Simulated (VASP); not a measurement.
# Si18N24O (a cell with a defect) in VASP: notebook

Runs on Si18N24O (a cell with a defect). Level: PBE. Tasks: relaxation of the atoms.

Everything below comes from runs of VASP 6.6.1. Logs are shortened: lines on timing, memory, paths and dates and some standing lists are left out, and cuts for length are marked.

### Step 1. The cell of the first run

The cell holds a defect, 43 atoms: a = 7.663 Å, b = 7.663 Å, c = 8.778 Å, α = 90.00°, β = 90.00°, γ = 120.00°.

### Step 2. Relaxation of the atoms, PBE

The input, INCAR:

```
PREC     = Accurate       # precision mode
ENCUT    = 520            # plane-wave cutoff, eV
EDIFF    = 1E-7           # SCF threshold, eV
ISMEAR   = -1             # smearing method
SIGMA    = 0.01           # smearing width, eV
LREAL    = Auto         
LASPH    = True           # aspherical terms in the spheres
NELM     = 120            # most SCF steps
ALGO     = Normal         # electronic algorithm
ISIF     = 2              # what is computed and relaxed
LWAVE    = False          # write WAVECAR
LCHARG   = False          # write CHGCAR
GGA      = PE             # functional
IBRION   = 2              # ionic algorithm
NSW      = 90             # ionic steps
EDIFFG   = -0.02          # ionic threshold
NELECT   = 200.0        
GGA_COMPAT= False        
NELMIN   = 4            
ISYM     = -1
```

The input, KPOINTS:

```
explicit points
1
Reciprocal
  0.25000000   0.25000000   0.25000000 1
```

The input, POSCAR:

```
Si18N24O
1.0
    7.6633883300      0.0000000000      0.0000000000
   -3.8316941700      6.6366889800      0.0000000000
    0.0000000000      0.0000000000      8.7784169900
Si N O
18 24 1
Direct
    0.2272492400      0.8231246700      0.2552136700
    0.4077135100      0.2321523800      0.0842179300
    0.8278827200      0.5928642200      0.0759416200
    0.1739696200      0.4052042100      0.2500571700
    0.5937496200      0.7639621400      0.2509040100
    0.7681647600      0.1717600100      0.0829197200
    0.2310993400      0.8249884700      0.5833333300
    0.4061108600      0.2310993400      0.4166666700
    0.8249884700      0.5938891400      0.4166666700
    0.1750115300      0.4061108600      0.5833333300
    0.5938891400      0.7689006600      0.5833333300
    0.7689006600      0.1750115300      0.4166666700
    0.2420575900      0.8343057300      0.9182819200
    0.4061108600      0.2310993400      0.7500000000
    0.8249884700      0.5938891400      0.7500000000
    0.1742221500      0.4056108600      0.9163321300
    0.5918328700      0.7675928600      0.9155609100
    0.7689006600      0.1750115300      0.7500000000
    0.3328376400      0.6663022400      0.2524304900
    0.6675942500      0.3315923100      0.0812602000
    0.9647951200      0.6622847200      0.2452153300
    0.3022284800      0.9713249900      0.0898730200
    0.6698089800      0.6979072000      0.0823341600
    0.3319381100      0.3032769800      0.2488895500
    0.0304010200      0.3292854500      0.0839828400
    0.7007317100      0.0255089600      0.2490382900
    0.3273424300      0.6765927500      0.5846650500
    0.6537306100      0.3185256400      0.4069427200
    0.9691753800      0.6699950300      0.5833333300
    0.2991803500      0.9691753800      0.4166666700
    0.6699950300      0.7008196500      0.4166666700
    0.3300049700      0.2991803500      0.5833333300
    0.0308246200      0.3300049700      0.4166666700
    0.7008196500      0.0308246200      0.5833333300
    0.3327198700      0.6663199200      0.9239734000
    0.6790296800      0.3545017500      0.7519658800
    0.9774668800      0.6768142300      0.9153623200
    0.2991803500      0.9691753800      0.7500000000
    0.6699950300      0.7008196500      0.7500000000
    0.3299043500      0.2996707100      0.9192513600
    0.0308246200      0.3300049700      0.7500000000
    0.7061319400      0.0305933800      0.9172900100
    0.0000000000      0.0000000000      0.5000000000
```

Potentials or basis: VASP PAW PBE potentials, release 64 (Si, N, O).

Run with:

```console
> cat potpaw_PBE.64/Si/POTCAR potpaw_PBE.64/N/POTCAR potpaw_PBE.64/O/POTCAR > POTCAR
> mpirun -np 1 vasp_std > vasp.out
```

OUTCAR:

```text
PREC = Accurate
   ENCUT = 520
   EDIFF = 1E-7
   ISMEAR = -1
   LREAL = Auto
   LASPH = True
   NELM = 120
   ISIF = 2
   GGA = PE
   IBRION = 2
   NSW = 90
   EDIFFG = -0.02
   NELECT = 200.0
   NELMIN = 4
   ISYM = -1

 ion  position               nearest neighbor table
   1  0.227  0.823  0.255-  30 1.72  19 1.75  22 1.75  21 1.76   7 2.88  13 2.96   4 3.02   9 3.03
                             5 3.06   8 3.06   3 3.09   2 3.11
   2  0.408  0.232  0.084-  40 1.74  20 1.74  22 1.74  24 1.74   8 2.92  14 2.93   3 3.02   6 3.02
                            13 3.03   4 3.08  16 3.09   1 3.11
   3  0.828  0.593  0.076-  37 1.73  21 1.74  20 1.75  23 1.76  15 2.86   9 2.99   2 3.02   6 3.02
                            17 3.08  13 3.09   1 3.09   5 3.11
   4  0.174  0.405  0.250-  24 1.74  25 1.74  33 1.74  19 1.75  10 2.93  16 2.93   5 3.01   1 3.02
                            12 3.07   8 3.08   6 3.08   2 3.08
   5  0.594  0.764  0.251-  31 1.73  26 1.75  19 1.75  23 1.76  11 2.92  17 2.94   4 3.01   9 3.04
                             1 3.06   6 3.09  12 3.10   3 3.11
   6  0.768  0.172  0.083-  42 1.73  20 1.74  25 1.75  26 1.75  18 2.92  12 2.93   2 3.02   3 3.02
                            17 3.06  16 3.08   4 3.08   5 3.09
   7  0.231  0.825  0.583-  27 1.64  29 1.75  30 1.75  38 1.75   1 2.88  13 2.94  11 3.02  10 3.02
                             9 3.07   8 3.07  15 3.07  14 3.07
   8  0.406  0.231  0.417-  28 1.67  30 1.75  32 1.75  24 1.76   2 2.92  14 2.93  12 3.02   9 3.02
                             1 3.06  10 3.07   7 3.07   4 3.08
   9  0.825  0.594  0.417-  31 1.75  29 1.75  21 1.77  28 1.85  15 2.93   3 2.99   8 3.02  12 3.02
                             1 3.03   5 3.04  11 3.07   7 3.07
  10  0.175  0.406  0.583-  32 1.75  33 1.75  41 1.75  27 1.80  16 2.92   4 2.93  11 3.02   7 3.02
                             8 3.07  14 3.07  12 3.07  18 3.07
  11  0.594  0.769  0.583-  34 1.75  31 1.75  39 1.75  27 1.80  17 2.92   5 2.92   7 3.02  10 3.02
                             9 3.07  15 3.07  12 3.07  18 3.07
[... 36 lines left out ...]
  41  0.031  0.330  0.750-  16 1.74  18 1.75  10 1.75
  42  0.706  0.031  0.917-   6 1.73  17 1.75  18 1.76
  43  0.000  0.000  0.500-

IMPORTANT INFORMATION: All symmetrisations will be switched off!
NOSYMM: (Re-)initialisation of all symmetry stuff for point group C_1.

----------------------------------------------------------------------------------------

                                     Primitive cell

  volume of cell :     446.4661

  direct lattice vectors                    reciprocal lattice vectors
     7.663388330  0.000000000  0.000000000     0.130490582  0.075338772  0.000000000
    -3.831694170  6.636688980  0.000000000     0.000000000  0.150677545  0.000000000
     0.000000000  0.000000000  8.778416990     0.000000000  0.000000000  0.113915755

  length of vectors
     7.663388330  7.663388339  8.778416990     0.150677545  0.150677545  0.113915755

  position of ions in fractional coordinates (direct lattice)
     0.227249240  0.823124670  0.255213670
     0.407713510  0.232152380  0.084217930
     0.827882720  0.592864220  0.075941620
     0.173969620  0.405204210  0.250057170
     0.593749620  0.763962140  0.250904010
     0.768164760  0.171760010  0.082919720
[... 35 lines left out ...]
     0.706131940  0.030593380  0.917290010
     0.000000000  0.000000000  0.500000000

  ion indices of the primitive-cell ions
   primitive index   ion index
                 1           1
                 2           2
                 3           3
                 4           4
                 5           5
                 6           6
[... 35 lines left out ...]
                42          42
                43          43

----------------------------------------------------------------------------------------

 KPOINTS: explicit points

Read explicit list of k-points.

 Found      1 k-points:

 Following reciprocal coordinates:
            Coordinates               Weight
  0.250000  0.250000  0.250000      1.000000
   k-points           NKPTS =      1   k-points in BZ     NKDIM =      1   number of bands    NBANDS=    122
   number of dos      NEDOS =    301   number of ions     NIONS =     43
   total plane-waves  NPLWV = 252000
   dimension x,y,z NGX =    60 NGY =   60 NGZ =   70
   dimension x,y,z NGXF=   120 NGYF=  120 NGZF=  140
   ions per type =              18  24   1
   NGX,Y,Z   is equivalent  to a cutoff of  13.02, 13.02, 13.26 a.u.
   NGXF,Y,Z  is equivalent  to a cutoff of  26.03, 26.03, 26.51 a.u.
 SYSTEM =  unknown system
   PREC   = accura    normal or accurate (medium, high low for compatibility)
   ISTART =      0    job   : 0-new  1-cont  2-samecut
   ICHARG =      2    charge: 1-file 2-atom 10-const
   ISPIN  =      1    spin polarized calculation?
   LNONCOLLINEAR =      F non collinear calculations
   LSORBIT =      F    spin-orbit coupling
   LASPH  =      T    aspherical Exc in radial PAW
   ENCUT  =  520.0 eV  38.22 Ry    6.18 a.u.  14.25 14.25 16.32*2*pi/ulx,y,z
   NELM   =    120;   NELMIN=  4; NELMDL= -5     # of ELM steps
   EDIFF  = 0.1E-06   stopping-criterion for ELM
   LREAL  =      T    real-space projection
   EDIFFG = -.2E-01   stopping-criterion for IOM
   NSW    =     90    number of steps for IOM
   IBRION =      2    ionic relax: 0-MD 1-quasi-New 2-CG
   NFREE  =      1    steps in history (QN), initial steepest desc. (CG)
   ISIF   =      2    stress and relaxation
   ISYM   =     -1    0-nonsym 1-usesym 2-fastsym
   POTIM  = 0.5000    time-step for ionic-motion
   TEBEG  =    0.0;   TEEND  =   0.0 temperature during run
   PSTRESS=    0.0 pullay stress
   NELECT =     200.0000    total number of electrons
   NUPDOWN=      -1.0000    fix difference up-down
   EMIN   =  10.00;   EMAX   =-10.00  energy-range for DOS
   EFERMI =   0.00;   METHOD = LEGACY
   ISMEAR =    -1;   SIGMA  =   0.01  broadening in eV -4-tet -1-fermi 0-gaus
   EFERMI_NEDOS =   21; number of points for ismear=-14 and -15
   IALGO  =     38    algorithm
   IMIX   =      4    mixing-type and parameters
     AMIX     =   0.40;   BMIX     =  1.00
     AMIX_MAG =   1.60;   BMIX_MAG =  1.00
  volume/ion in A,a.u.               =      10.38        70.07
  Fermi-wavevector in a.u.,A,eV,Ry     =   1.252628  2.367123 21.348575  1.569076
  Thomas-Fermi vector in A             =   2.386519
   LORBIT       =      0    0 simple, 1 ext, 2 COOP (PROOUT), +10 PAW based schemes
   GGA     = PE    functional components
   LHFCALC =     F    Hartree Fock is set to
   AEXX    =    0.0000 exact exchange contribution
   IVDW    =     0    specifies the selected vdW correction
   LEPSILON=     F    determine dielectric tensor
   LRPA    =     F    only Hartree local field effects (RPA)
 conjugate gradient relaxation of ions
 non-spin polarized calculation
  energy-cutoff  :      520.00
  volume of cell :      446.47
 maximum number of plane-waves:     12026
 NGX is ok and might be reduce to    56
   NGX = 29   NGY = 29   NGZ = 33

--------------------------------------- Ionic step        1  -------------------------------------------

 number of electron     200.0000001 magnetization

 Free energy of the ion-electron system (eV)
  ---------------------------------------------------
  ext. energy  EPLUGINS =         0.00000000
  ---------------------------------------------------
  free energy    TOTEN  =      -326.52714200 eV

  energy without entropy =     -326.52714200  energy(sigma->0) =     -326.52714200

 E-fermi :  10.5057     XC(G=0): -10.9510

 val. band max:       10.2414055867   @ k =   0.2500   0.2500   0.2500
 cond. band min:      11.1452218064   @ k =   0.2500   0.2500   0.2500
 fundamental gap:      0.9038162197
 Fermi energy:        10.5056782534

 k-point     1 :       0.2500    0.2500    0.2500
  band No.  band energies     occupation
      1     -11.2141      2.00000
      2     -10.7728      2.00000
      3     -10.6269      2.00000
      4     -10.4926      2.00000
      5     -10.0827      2.00000
      6      -9.8808      2.00000
[... 104 lines left out ...]
    111      12.3107      0.00000
    112      12.3717      0.00000
 [bands above 112 left out]

------------------------ aborting loop because EDIFF is reached ----------------------------------------

  FORCE on cell =-STRESS in cart. coord.  units (eV):
  Direction    XX          YY          ZZ          XY          YZ          ZX
  --------------------------------------------------------------------------------------
  -------------------------------------------------------------------------------------
  Total       25.1646080     27.2155945     20.1235026     -0.0485580     -1.4305723      0.1975858
  in kB       90.3050934     97.6652133     72.2147065     -0.1742540     -5.1337165      0.7090517
  external PRESSURE =      86.7283377 kB  Pullay stress =       0.0000000 kB
[... 212 lines left out ...]
  FREE ENERGIE OF THE ION-ELECTRON SYSTEM (eV)
  ---------------------------------------------------
  free  energy   TOTEN  =      -328.2319563166 eV

  energy  without entropy=     -328.2319563166  energy(sigma->0) =     -328.23195632

[... ionic steps 4 to 83 ...]

--------------------------------------- Ionic step       84  -------------------------------------------

 number of electron     200.0000000 magnetization

------------------------ aborting loop because EDIFF is reached ----------------------------------------

  FORCE on cell =-STRESS in cart. coord.  units (eV):
  Direction    XX          YY          ZZ          XY          YZ          ZX
  --------------------------------------------------------------------------------------
  -------------------------------------------------------------------------------------
  Total       15.5483366     26.3625935     21.8326900     -2.0231472      3.7176614     -1.6699980
  in kB       55.7963785     94.6041549     78.3482545     -7.2602162     13.3411081     -5.9929138
  external PRESSURE =      76.2495960 kB  Pullay stress =       0.0000000 kB
[... 139 lines left out ...]
  energy  without entropy=     -331.6046935475  energy(sigma->0) =     -331.60469355

--------------------------------------- Ionic step       86  -------------------------------------------

 number of electron     200.0000000 magnetization

 Free energy of the ion-electron system (eV)
  ---------------------------------------------------
  ext. energy  EPLUGINS =         0.00000000
  ---------------------------------------------------
  free energy    TOTEN  =      -331.60482352 eV

  energy without entropy =     -331.60482352  energy(sigma->0) =     -331.60482352

 E-fermi :   7.5753     XC(G=0): -10.9202

 val. band max:        7.3109193235   @ k =   0.2500   0.2500   0.2500
 cond. band min:      11.2916988521   @ k =   0.2500   0.2500   0.2500
 fundamental gap:      3.9807795286
 Fermi energy:         7.5753373417

 k-point     1 :       0.2500    0.2500    0.2500
  band No.  band energies     occupation
      1     -11.4751      2.00000
      2     -10.9615      2.00000
      3     -10.5889      2.00000
      4     -10.3829      2.00000
      5     -10.2063      2.00000
      6      -9.8951      2.00000
[... 104 lines left out ...]
    111      12.4269      0.00000
    112      12.5069      0.00000
 [bands above 112 left out]

------------------------ aborting loop because EDIFF is reached ----------------------------------------

  FORCE on cell =-STRESS in cart. coord.  units (eV):
  Direction    XX          YY          ZZ          XY          YZ          ZX
  --------------------------------------------------------------------------------------
  -------------------------------------------------------------------------------------
  Total       15.5592170     26.3907571     21.8441798     -2.0392417      3.7260168     -1.6867942
  in kB       55.8354237     94.7052219     78.3894865     -7.3179725     13.3710923     -6.0531882
  external PRESSURE =      76.3100440 kB  Pullay stress =       0.0000000 kB
[... 58 lines left out ...]
  FREE ENERGIE OF THE ION-ELECTRON SYSTEM (eV)
  ---------------------------------------------------
  free  energy   TOTEN  =      -331.6048235248 eV

  energy  without entropy=     -331.6048235248  energy(sigma->0) =     -331.60482352

 reached required accuracy - stopping structural energy minimisation
```

Run time: 78 min. Hardware: 1 thread of Intel Xeon 6975P-C (Granite Rapids), shared host; peak memory 0.62 GiB.

Results:

```
Free energy                  : -331.6048 eV
Energy gained by relaxing    : 118.1 meV/atom
Ionic steps                  : 86
Largest force after relaxing : 0.016 eV/Å
```

Forces in eV/Å, atoms in the order of the input:
```
Si  -0.001 -0.004 -0.010
Si   0.001  0.007 -0.001
Si   0.007 -0.003 -0.009
Si   0.004  0.003 -0.001
Si   0.000 -0.003 -0.007
Si   0.001  0.003 -0.002
Si  -0.005  0.001  0.004
Si   0.002  0.004  0.000
Si  -0.003  0.002 -0.005
Si  -0.011 -0.006 -0.004
Si   0.008  0.001  0.004
Si  -0.006 -0.005 -0.002
Si  -0.001 -0.002  0.007
Si   0.007 -0.001  0.001
Si  -0.002  0.005  0.015
Si  -0.006  0.000  0.001
Si  -0.002 -0.002 -0.002
Si   0.004  0.004  0.005
N    0.002 -0.001  0.007
N    0.000 -0.003  0.001
N    0.006  0.001  0.000
N   -0.001  0.008 -0.001
N    0.002 -0.002  0.000
N   -0.008  0.002  0.000
N    0.004 -0.002  0.004
N   -0.003  0.002  0.004
N    0.002  0.008 -0.001
N   -0.003  0.000  0.000
N    0.005  0.000 -0.003
N    0.001 -0.007  0.006
N    0.000 -0.002  0.004
N   -0.006 -0.009  0.001
N   -0.004 -0.003  0.000
N   -0.003 -0.003 -0.005
N   -0.004  0.003  0.000
N    0.003  0.000 -0.001
N    0.000  0.011 -0.008
N   -0.002  0.001  0.004
N    0.005 -0.002  0.001
N    0.005 -0.010  0.004
N   -0.004  0.004  0.000
N    0.007  0.008 -0.005
O    0.000 -0.005 -0.007
```

Step by step:
```
step  energy change (eV)  largest force (eV/Å)  pressure (GPa)
   1              0.0000                6.1236            8.67
   4             -2.2430                1.1309            7.28
   7             -2.4569                0.6371            7.03
  10             -2.5673                0.3397            6.81
  13             -2.5998                0.5843            6.70
  16             -2.8360                1.7423            6.59
  19             -2.9572                2.2259            6.54
  22             -3.0082                2.1986            6.53
  25             -3.1683                1.8588            6.55
  28             -3.1446                4.5352            7.85
  31             -3.8363                0.8168            7.07
  34             -4.2603                0.8068            7.53
  37             -4.4735                0.3165            7.49
  40             -4.5111                0.1895            7.59
  43             -4.5245                0.1197            7.52
  46             -4.5305                0.2129            7.50
  49             -4.5488                0.4006            7.46
  52             -4.6013                1.0303            7.32
  55             -4.6208                1.1185            7.26
  58             -4.7077                0.8711            7.24
  61             -4.8471                0.6724            7.39
  64             -4.9552                0.6989            7.60
  67             -5.0181                0.4905            7.47
  70             -5.0611                0.2115            7.60
  73             -5.0692                0.1351            7.62
  76             -5.0747                0.0882            7.63
  79             -5.0761                0.0518            7.66
  82             -5.0773                0.0308            7.64
  85             -5.0776                0.0258            7.62
  86             -5.0777                0.0157            7.63
```

Final structure:
```
CELL_PARAMETERS angstrom
7.66339 0.00000 0.00000
-3.83169 6.63669 0.00000
0.00000 0.00000 8.77842
ATOMIC_POSITIONS crystal
Si 0.23936 0.81905 0.24610
Si 0.40088 0.22646 0.08854
Si 0.82677 0.59299 0.08471
Si 0.16675 0.39760 0.25213
Si 0.59459 0.76769 0.25003
Si 0.76616 0.17364 0.08361
Si 0.21000 0.85401 0.56655
Si 0.35837 0.19578 0.42811
Si 0.81289 0.58454 0.41868
Si 0.17442 0.42059 0.58467
Si 0.57904 0.76406 0.58338
Si 0.74966 0.16952 0.41768
Si 0.23245 0.82839 0.90936
Si 0.40442 0.24101 0.75164
Si 0.82115 0.59093 0.74920
Si 0.17333 0.40860 0.91755
Si 0.59416 0.76875 0.91638
Si 0.76598 0.17370 0.74996
N 0.33310 0.65470 0.23965
N 0.66323 0.33176 0.08609
N 0.96994 0.66873 0.25203
N 0.29926 0.96553 0.07889
N 0.67195 0.70011 0.08258
N 0.31199 0.28226 0.25222
N 0.02688 0.33341 0.08223
N 0.71023 0.02963 0.24653
N 0.32256 0.67962 0.58520
N 0.64767 0.32720 0.41797
N 0.95771 0.64682 0.58396
N 0.36594 0.96604 0.39759
N 0.66604 0.70171 0.41688
N 0.36096 0.34939 0.59258
N 0.02249 0.33276 0.41817
N 0.70026 0.02950 0.58640
N 0.33392 0.66877 0.91424
N 0.66305 0.33143 0.75735
N 0.96840 0.66843 0.91592
N 0.29651 0.97809 0.74903
N 0.67216 0.70542 0.75092
N 0.32886 0.30278 0.92324
N 0.02822 0.33104 0.75288
N 0.69965 0.02978 0.91751
O 0.12215 0.01488 0.50356
```

Caveat: the cell carries a net charge on a neutralising background, which shifts energy and pressure; the cell is charged against a uniform background, so pressure and absolute levels hang on convention.

[end of part 1 of 4]
